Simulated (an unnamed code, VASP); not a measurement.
# Cross-check of ZrO2 (P2_1/c) between VASP and the unnamed code

One calculation is typed for both programs; each brings its own data sets. How far apart do they land? The cell is taken from a series of runs on this material, whose earlier steps may have relaxed, scaled, displaced or heated it; both programs get it as it stands.

Program: the unnamed code. Level of theory: plane waves, with VASP 6.6.1 beside it; HSE06. Results are calculated unless marked as measured.

**1. Starting point**

The structure is monoclinic, space group P2_1/c (No. 14). Conventional cell: a = 5.128 Å, b = 5.211 Å, c = 5.296 Å, α = 90.00°, β = 99.61°, γ = 90.00°. Zr has 7 O at 2.05 to 2.25 Å nearest. Nearest to O lie 3 Zr at 2.05 to 2.15 Å. Nearest to O lie 4 Zr at 2.15 to 2.25 Å. Farther neighbours and most contacts between anions are not listed.

As a file:

```cif
data_structure
_symmetry_space_group_name_H-M 'P2_1/c'
_symmetry_Int_Tables_number 14
_cell_length_a 5.1279
_cell_length_b 5.2112
_cell_length_c 5.2960
_cell_angle_alpha 90.000
_cell_angle_beta 99.608
_cell_angle_gamma 90.000
_cell_volume 139.54
loop_
_atom_site_label
_atom_site_type_symbol
_atom_site_symmetry_multiplicity
_atom_site_Wyckoff_symbol
_atom_site_fract_x
_atom_site_fract_y
_atom_site_fract_z
_atom_site_occupancy
Zr1 Zr 4 e 0.72285 0.95673 0.79053 1
O1 O 4 e 0.06998 0.16352 0.84135 1
O2 O 4 e 0.55134 0.25772 0.02049 1
```

**2. VASP: single point, HSE06**

A single point takes one fixed geometry, so differences don't come from the geometry; what else differs is listed under the comparison.

Lines of VASP's logs that name or quote its potential files are left out.

The run reads the wave functions of an earlier VASP run, which isn't shown here.

Contents of INCAR:

```
SYSTEM = ZrO2
PREC = Accurate
ENCUT = 520
EDIFF = 1E-06
NELM = 100
ISMEAR = 0
SIGMA = 0.01
LREAL = .FALSE.
ALGO = Normal
LHFCALC = .TRUE.
AEXX = 0.25
GGA = PE
HFSCREEN = 0.208
LASPH = .TRUE.
NBANDS = 60
PRECFOCK = Fast
LORBIT = 11
LWAVE = .FALSE.
LCHARG = .FALSE.
NCORE = 8
ISIF = 2
```

Contents of POSCAR:

```
ZrO2
1.0
    5.1279083200      0.0000000000     -0.0071125000
    0.0000000000      5.2112279200      0.0000000000
   -0.8766996300      0.0000000000      5.2229316000
Zr O
4 8
Direct
    0.7228500000      0.9567300000      0.7905300000
    0.7228500000      0.5432700000      0.2905300000
    0.2771500000      0.4567300000      0.7094700000
    0.2771500000      0.0432700000      0.2094700000
    0.0699800000      0.1635200000      0.8413500000
    0.0699800000      0.3364700000      0.3413500000
    0.5513400000      0.2577200000      0.0204900000
    0.4486600000      0.7577200000      0.4795100000
    0.5513400000      0.2422800000      0.5204900000
    0.4486600000      0.7422800000      0.9795100000
    0.9300200000      0.6635200000      0.6586500000
    0.9300200000      0.8364700000      0.1586500000
```

Contents of KPOINTS:

```
Automatic mesh
0
Gamma
2 2 2
0 0 0
```

The projector-augmented-wave data sets are Zr_sv and O (PBE family, release 64).

Started as:

```console
$ mpirun -np 8 vasp_std
```

Numbers of over 12 decimals in the logs are rounded to 6 here.

What it wrote:

```text
[banner, memory and clock lines left out]
running    8 mpi-ranks, on    1 nodes
 distrk:  each k-point on    8 cores,    1 groups
 distr:  one band on    8 cores,    1 groups

 POSCAR found type information on POSCAR ZrO
 POSCAR found :  2 types and      12 ions
|                                                                             |
|           W    W    AA    RRRRR   N    N  II  N    N   GGGG   !!!           |
|           W    W   A  A   R    R  NN   N  II  NN   N  G    G  !!!           |
|           W    W  A    A  R    R  N N  N  II  N N  N  G       !!!           |
|           W WW W  AAAAAA  RRRRR   N  N N  II  N  N N  G  GGG   !            |
|           WW  WW  A    A  R   R   N   NN  II  N   NN  G    G                |
|           W    W  A    A  R    R  N    N  II  N    N   GGGG   !!!           |
|                                                                             |
|     For optimal performance we recommend to set                             |
|       NCORE = 2 up to number-of-cores-per-socket                            |
|     NCORE specifies how many cores store one orbital (NPAR=cpu/NCORE).      |
|     This setting can greatly improve the performance of VASP for DFT.       |
|     The default, NCORE=1 might be grossly inefficient on modern             |
|     multi-core architectures or massively parallel machines. Do your        |
|     Unfortunately you need to use the default for GW and RPA                |
|     calculations (for HF NCORE is supported but not extensively tested      |
|     yet).                                                                   |
|                                                                             |

 LDA part: xc-table for (Slater+PW92), standard interpolation
 found WAVECAR, reading the header
 POSCAR, INCAR and KPOINTS ok, starting setup
 FFT: planning ... GRIDC
 FFT: planning ... GRID_SOFT
 FFT: planning ... GRID
 reading WAVECAR
 the WAVECAR file was read successfully
 initial charge from wavefunction
 entering main loop
       N       E                     dE             d eps       ncg     rms          rms(c)
DAV:   1    -0.139042442271E+03   -0.13904E+03   -0.32302E+00  1048   0.969E+00    0.549E+00
DAV:   2    -0.139000421183E+03    0.42021E-01   -0.21737E-01  1032   0.282E+00    0.346E+00
DAV:   3    -0.138975535416E+03    0.24886E-01   -0.85002E-02  1084   0.149E+00    0.170E+00
DAV:   4    -0.138973744993E+03    0.17904E-02   -0.12929E-02  1288   0.482E-01    0.868E-01
DAV:   5    -0.138972216521E+03    0.15285E-02   -0.30743E-03  1092   0.241E-01    0.440E-01
DAV:   6    -0.138971982958E+03    0.23356E-03   -0.60557E-04  1064   0.109E-01    0.231E-01
DAV:   7    -0.138971898416E+03    0.84541E-04   -0.84327E-05  1236   0.487E-02    0.124E-01
DAV:   8    -0.138971880967E+03    0.17450E-04   -0.35573E-05  1136   0.285E-02    0.673E-02
DAV:   9    -0.138971878968E+03    0.19990E-05   -0.72889E-06  1060   0.140E-02    0.375E-02
DAV:  10    -0.138971879550E+03   -0.58236E-06   -0.20348E-06   688   0.858E-03
   1 F= -.13897188E+03 E0= -.13897188E+03  d E =-.136493E-43
```

Parts of OUTCAR (step 2):

```text
ion  position               nearest neighbor table
   1  0.723  0.957  0.791-  11 2.05   5 2.06   9 2.15  12 2.15  10 2.17   8 2.23   7 2.25   4 3.33
                             2 3.41   2 3.41   3 3.45   3 3.45   4 3.47   4 3.54
   2  0.723  0.543  0.291-  12 2.05   6 2.06   7 2.15  11 2.15   8 2.17  10 2.23   9 2.25   3 3.33
                             1 3.41   1 3.41   4 3.45   4 3.45   3 3.47   3 3.54
   3  0.277  0.457  0.709-   5 2.05  11 2.06  10 2.15   6 2.15   9 2.17   7 2.23   8 2.25   2 3.33
                             4 3.41   4 3.41   1 3.45   1 3.45   2 3.47   2 3.54
   4  0.277  0.043  0.209-   6 2.05  12 2.06   8 2.15   5 2.15   7 2.17   9 2.23  10 2.25   1 3.33
                             3 3.41   3 3.41   2 3.45   2 3.45   1 3.47   1 3.54
   5  0.070  0.164  0.841-   3 2.05   1 2.06   4 2.15
   6  0.070  0.336  0.341-   4 2.05   2 2.06   3 2.15
   7  0.551  0.258  0.020-   2 2.15   4 2.17   3 2.23   1 2.25
   8  0.449  0.758  0.480-   4 2.15   2 2.17   1 2.23   3 2.25
   9  0.551  0.242  0.520-   1 2.15   3 2.17   4 2.23   2 2.25
  10  0.449  0.742  0.980-   3 2.15   1 2.17   2 2.23   4 2.25
  11  0.930  0.664  0.659-   1 2.05   3 2.06   2 2.15
  12  0.930  0.836  0.159-   2 2.05   4 2.06   1 2.15

  LATTYP: Found a simple monoclinic cell.
 ALAT       =     5.1279132526
 B/A-ratio  =     1.0162472849
 C/A-ratio  =     1.0327787950
 COS(beta)  =    -0.1669076788

 Subroutine GETGRP returns: Found  2 space group operations
 (whereof  1 operations were pure point group operations)

The static configuration has the point symmetry C_1 .
 The point group associated with its full space group is C_2 .

 Found      8 irreducible k-points:

   k-points           NKPTS =      8   k-points in BZ     NKDIM =      8   number of bands    NBANDS=     60

   dimension x,y,z NGX =    40 NGY =   40 NGZ =   40
   dimension x,y,z NGXF=    80 NGYF=   80 NGZF=   80

   ENCUT  =  520.0 eV  38.22 Ry    6.18 a.u.   9.53  9.69  9.85*2*pi/ulx,y,z

   NELECT =      96.0000    total number of electrons

 k-points in reciprocal lattice and weights: Automatic mesh
   0.00000000  0.00000000  0.00000000       0.125
   0.50000000  0.00000000  0.00000000       0.125
   0.00000000  0.50000000  0.00000000       0.125
   0.50000000  0.50000000  0.00000000       0.125
   0.00000000  0.00000000  0.50000000       0.125
   0.50000000  0.00000000  0.50000000       0.125
   0.00000000  0.50000000  0.50000000       0.125
   0.50000000  0.50000000  0.50000000       0.125

  exchange ACFDT corr.  =         0.00000000  see jH, gK, PRB 81, 115126

 average (electrostatic) potential at core
       1 -71.7219       2 -71.7218       3 -71.7219       4 -71.7218       5 -61.0247
       6 -61.0247       7 -61.4723       8 -61.4723       9 -61.4723      10 -61.4723
      11 -61.0247      12 -61.0247

 E-fermi :   5.0422

 k-point     1 :       0.0000    0.0000    0.0000
  band No.  band energies     occupation
    ...
     44       4.0440      2.00000
     45       4.2646      2.00000
     46       4.3974      2.00000
     47       4.7313      2.00000
     48       4.9453      2.00000
     49      10.5806      0.00000
     50      11.0421      0.00000
     51      11.3020      0.00000
     52      11.6411      0.00000
     53      11.6913      0.00000
    ...

 k-point     2 :       0.5000    0.0000    0.0000
  band No.  band energies     occupation
    ...
     44       3.9492      2.00000
     45       4.1498      2.00000
     46       4.3238      2.00000
     47       4.5290      2.00000
     48       4.8635      2.00000
     49      10.1568      0.00000
     50      11.1876      0.00000
     51      11.2835      0.00000
     52      11.4239      0.00000
     53      11.8725      0.00000
    ...

 k-point     3 :       0.0000    0.5000    0.0000
  band No.  band energies     occupation
    ...
     44       3.8329      2.00000
     45       4.0550      2.00000
     46       4.0550      2.00000
     47       4.4703      2.00000
     48       4.4703      2.00000
     49      11.1101      0.00000
     50      11.1101      0.00000
     51      11.5902      0.00000
     52      11.5902      0.00000
     53      11.9443      0.00000
    ...

  Total        0.9435343      0.9173456      1.1827124      0.0000000      0.0000000      0.0735724
  in kB       10.8336490     10.5329499     13.5798886      0.0000000      0.0000000      0.8447579
  external PRESSURE =      11.6488292 kB  Pullay stress =       0.0000000 kB

  energy-cutoff  :      520.00
  volume of cell :      139.54
      direct lattice vectors                 reciprocal lattice vectors
     5.127908320  0.000000000 -0.007112500     0.195056700  0.000000000  0.032741408
     0.000000000  5.211227920  0.000000000     0.000000000  0.191893353  0.000000000
    -0.876699630  0.000000000  5.222931600     0.000265625  0.000000000  0.191507940

 POSITION                                       TOTAL-FORCE (eV/Angst)
 -----------------------------------------------------------------------------------
      3.01365      4.98574      4.12374         0.163347      0.046043      0.080588
      3.45200      2.83110      1.51228         0.163350     -0.046336      0.080591
      0.79921      2.38012      3.70354        -0.163347      0.046043     -0.080588
      1.23756      0.22549      1.09208        -0.163350     -0.046336     -0.080591
     -0.37876      0.85214      4.39382         0.049845      0.004720      0.050686
      0.05959      1.75342      1.78235         0.049580     -0.004322      0.050788
      2.80926      1.34304      0.10310        -0.054571      0.007155      0.004335
      1.88030      3.94865      2.50126         0.054571      0.007155     -0.004335
      2.37091      1.26258      2.71456        -0.054548     -0.007259      0.004415
      1.44195      3.86819      5.11272         0.054548     -0.007259     -0.004415
      4.19162      3.45775      3.43347        -0.049845      0.004720     -0.050686
      4.62997      4.35904      0.82200        -0.049580     -0.004322     -0.050788
 -----------------------------------------------------------------------------------
    total drift:                               -0.000000     -0.000008      0.000002

  FREE ENERGIE OF THE ION-ELECTRON SYSTEM (eV)
  ---------------------------------------------------
  free  energy   TOTEN  =      -138.9718795500 eV

  energy  without entropy=     -138.9718795500  energy(sigma->0) =     -138.97187955

 total charge
# of ion       s       p       d       tot
------------------------------------------
    1        2.181   6.070   1.306   9.556
    2        2.181   6.070   1.306   9.556
    3        2.181   6.070   1.306   9.556
    4        2.181   6.070   1.306   9.556
    5        1.571   3.574   0.000   5.145
    6        1.571   3.574   0.000   5.145
    7        1.565   3.571   0.000   5.135
    8        1.565   3.571   0.000   5.135
    9        1.565   3.571   0.000   5.135
   10        1.565   3.571   0.000   5.135
   11        1.571   3.574   0.000   5.145
   12        1.571   3.574   0.000   5.145
--------------------------------------------------
tot         21.263  52.859   5.223  79.345

[... 3 further parts left out ...]
```

The k-mesh is coarse for exact exchange; levels may shift by about 0.1 eV on a finer one.

[end of part 1 of 2]

[Lines on the potential files, build, host, timing and source positions are cut from VASP's logs without a mark.]

[Logs are printed without paths, hosts, clocks, repeated set-up lines and the standing remarks that a program may print on its own settings, such as how far it seeks lower states.]

[Hosts, paths, dates, database ids (printed as entryN), source tags and the programs' standing remarks are cut or masked in the printed files.]

[VASP runs that did not converge can be left out without a line of their own.]
